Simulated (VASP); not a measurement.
# Ti3Be (I4/mmm) in VASP: further runs, part 2 of 2

VASP 6.6.1.

**3. Single point, PBEsol**

The input, INCAR:

```
SYSTEM = Ti3Be
ALGO = Normal ; EDIFF = 1E-6
ENCUT = 600 ; GGA = PS
GGA_COMPAT = .FALSE. ; ISIF = 2
ISMEAR = 0 ; LASPH = .TRUE.
LCHARG = .FALSE. ; LREAL = .FALSE.
LWAVE = .FALSE. ; NBANDS = 27
NELM = 120 ; PREC = Accurate
SIGMA = 0.1
```

The input, KPOINTS:

```
k-points
0
G
  8 8 8
  0 0 0
```

The input, POSCAR:

```
Ti3Be
1.0
   -1.9252100000      1.9252100000      4.0129900000
    1.9252100000     -1.9252100000      4.0129900000
    1.9252100000      1.9252100000     -4.0129900000
Ti Be
3 1
Direct
    0.7500000000      0.2500000000      0.5000000000
    0.2500000000      0.7500000000      0.5000000000
    0.5000000000      0.5000000000      0.0000000000
    0.0000000000      0.0000000000      0.0000000000
```

Potentials or basis: VASP PAW PBE potentials, release 64 (Ti_sv, Be).

Started as:

```
> cat potpaw_PBE.64/Ti_sv/POTCAR potpaw_PBE.64/Be/POTCAR > POTCAR
> mpirun -np 1 vasp_std > vasp.out
```

OUTCAR:

```text
SYSTEM = Ti3Be
   EDIFF = 1E-6
   ENCUT = 600
   GGA = PS
   ISIF = 2
   ISMEAR = 0
   LASPH = .TRUE.
   LREAL = .FALSE.
   NELM = 120
   PREC = Accurate

 ion  position               nearest neighbor table
   1  0.750  0.250  0.500-   2 2.72   2 2.72   2 2.72   2 2.72   3 2.78   3 2.78   3 2.78   3 2.78

   2  0.250  0.750  0.500-   1 2.72   1 2.72   1 2.72   1 2.72   3 2.78   3 2.78   3 2.78   3 2.78

   3  0.500  0.500  0.000-   2 2.78   1 2.78   1 2.78   2 2.78   1 2.78   2 2.78   2 2.78   1 2.78

   4  0.000  0.000  0.000-

  LATTYP: Found a body centered tetragonal cell.
 ALAT       =     3.8504200000
 C/A-ratio  =     2.0844427361

  Lattice vectors:

 A1 = (  -1.9252100000,   1.9252100000,   4.0129900000)
 A2 = (   1.9252100000,  -1.9252100000,   4.0129900000)
 A3 = (   1.9252100000,   1.9252100000,  -4.0129900000)

Analysis of symmetry for initial positions (statically):
=====================================================================
 Subroutine PRICEL returns:
[... 172 lines left out ...]

  energy without entropy =      -29.06303881  energy(sigma->0) =      -29.07099281

 E-fermi :   7.7529     XC(G=0): -11.5315

 val. band max:        7.7434127573   @ k =  -0.3750   0.3750   0.1250
 cond. band min:       7.7636748445   @ k =   0.1250   0.0000  -0.0000
 fundamental gap:      0.0202620872
 Fermi energy:         7.7528525641

 k-point     1 :       0.0000    0.0000    0.0000
  band No.  band energies     occupation
      1     -48.5005      2.00000
      2     -48.2938      2.00000
      3     -48.2550      2.00000
      4     -25.1089      2.00000
      5     -24.9946      2.00000
      6     -24.9946      2.00000
[... 709 lines left out ...]
     26      10.4296      0.00000
     27      10.8308      0.00000

 [... further k-points ...]

------------------------ aborting loop because EDIFF is reached ----------------------------------------

  FORCE on cell =-STRESS in cart. coord.  units (eV):
  Direction    XX          YY          ZZ          XY          YZ          ZX
  --------------------------------------------------------------------------------------
  -------------------------------------------------------------------------------------
  Total       -1.4000165     -1.4000165     -1.1172617      0.0000000      0.0000000      0.0000000
  in kB      -37.7015720    -37.7015720    -30.0871612      0.0000000      0.0000000      0.0000000
  external PRESSURE =     -35.1634350 kB  Pullay stress =       0.0000000 kB

 VOLUME and BASIS-vectors are now :
 -----------------------------------------------------------------------------
  energy-cutoff  :      600.00
  volume of cell :       59.50
      direct lattice vectors                 reciprocal lattice vectors
    -1.925210000  1.925210000  4.012990000     0.000000000  0.259711928  0.124595377
     1.925210000 -1.925210000  4.012990000     0.259711928  0.000000000  0.124595377
     1.925210000  1.925210000 -4.012990000     0.259711928  0.259711928  0.000000000

 POSITION                                       TOTAL-FORCE (eV/Angst)
 -----------------------------------------------------------------------------------
     -0.00000      1.92521      2.00650         0.000000      0.000000     -0.000000
      1.92521     -0.00000      2.00650        -0.000000     -0.000000      0.000000
      0.00000      0.00000      4.01299        -0.000000     -0.000000      0.000000
      0.00000      0.00000      0.00000        -0.000000     -0.000000      0.000000
 -----------------------------------------------------------------------------------
    total drift:                               -0.000000     -0.000000      0.000000

  FREE ENERGIE OF THE ION-ELECTRON SYSTEM (eV)
  ---------------------------------------------------
  free  energy   TOTEN  =       -29.0789468030 eV

  energy  without entropy=      -29.0630388085  energy(sigma->0) =      -29.07099281
```

Wall time 4.8 min (1 thread of Intel Xeon 8259CL, shared host); peak memory 0.29 GiB.

Results:

| Item | Value |
| --- | --- |
| Free energy | -29.0789 eV |
| Pressure | -3.5 GPa |
| Band gap on the k mesh | zero (band 19 reaches 8.01 eV, above the bottom of band 20 at 7.65 eV) |

Levels at points of the mesh, in eV from the Fermi level:
```
           k point  band 17  band 18  band 19  band 20  band 21  band 22
(0.00, 0.00, 0.00)    -0.85    -0.85     0.04     0.51     0.51     1.73
(0.50, 0.00, 0.00)    -1.00    -0.46    -0.32     0.87     0.92     1.04
(0.50, 0.50, 0.00)    -1.10    -0.36    -0.07     0.45     0.76     0.91
(0.50, 0.50, 0.50)    -1.08    -1.08    -0.73     1.00     1.56     1.78
```

Caveat: the PAW data sets were made with another functional, which shifts forces and pressure a little.

**4. Single point, LDA**

The input, INCAR:

```
PREC = Accurate
ENCUT = 600
EDIFF = 1E-6
ISMEAR = 0
SIGMA = 0.1
LREAL = F
LASPH = T
NELM = 120
ALGO = Normal
ISIF = 2
LWAVE = F
LCHARG = F
GGA = CA
NBANDS = 27
GGA_COMPAT = F
```

The input, KPOINTS:

```
Automatic mesh
0
Gamma
  8 8 8
```

POSCAR is that of step 3.

Potentials or basis: VASP PAW LDA potentials, release 64 (Ti_sv, Be).

Started as:

```
> cat potpaw_LDA.64/Ti_sv/POTCAR potpaw_LDA.64/Be/POTCAR > POTCAR
> mpirun -np 1 vasp_std > vasp.out
```

Wall time 5.1 min (1 thread of Intel Xeon 8259CL, shared host); peak memory 0.25 GiB.

Results (log left out):

```yaml
Free_energy: -29.8708 eV
Pressure: -7.6 GPa
Band_gap_on_the_k_mesh: zero (band 19 reaches 7.87 eV, above the bottom of band 20 at 7.51 eV)
```

Stress tensor (GPa, compression positive):
```
-7.85  0.00  0.00
 0.00 -7.85  0.00
 0.00  0.00 -7.13
```

Levels at points of the mesh, in eV from the Fermi level:
```
           k point  band 16  band 17  band 18  band 19  band 20  band 21  band 22  band 23
(0.00, 0.00, 0.00)    -1.13    -0.85    -0.85     0.04     0.50     0.50     1.78     2.14
(0.50, 0.00, 0.00)    -1.03    -1.01    -0.43    -0.33     0.87     0.89     1.03     1.29
(0.50, 0.50, 0.00)    -1.36    -1.09    -0.30    -0.09     0.44     0.83     0.88     1.44
(0.50, 0.50, 0.50)    -1.32    -1.10    -1.10    -0.75     0.97     1.53     1.78     1.78
```

**5. The runs side by side**

```csv
level,potentials or basis,gap on the mesh (eV),pressure (GPa)
BLYP,"VASP PAW PBE potentials, release 64 (Ti_sv, Be)",none,3.1
PBEsol,"VASP PAW PBE potentials, release 64 (Ti_sv, Be)",none,-3.5
LDA,"VASP PAW LDA potentials, release 64 (Ti_sv, Be)",none,-7.6
```

Alike in all rows: task single point; no spin polarisation; cell as given; k mesh 8 × 8 × 8; cutoff (eV) 600; smearing gaussian 0.1 eV.

Caveats: the PAW data sets were made with another functional, which shifts forces and pressure a little (some runs).

Total energies depend on the potentials used, so only differences within one code and one set of settings carry meaning.
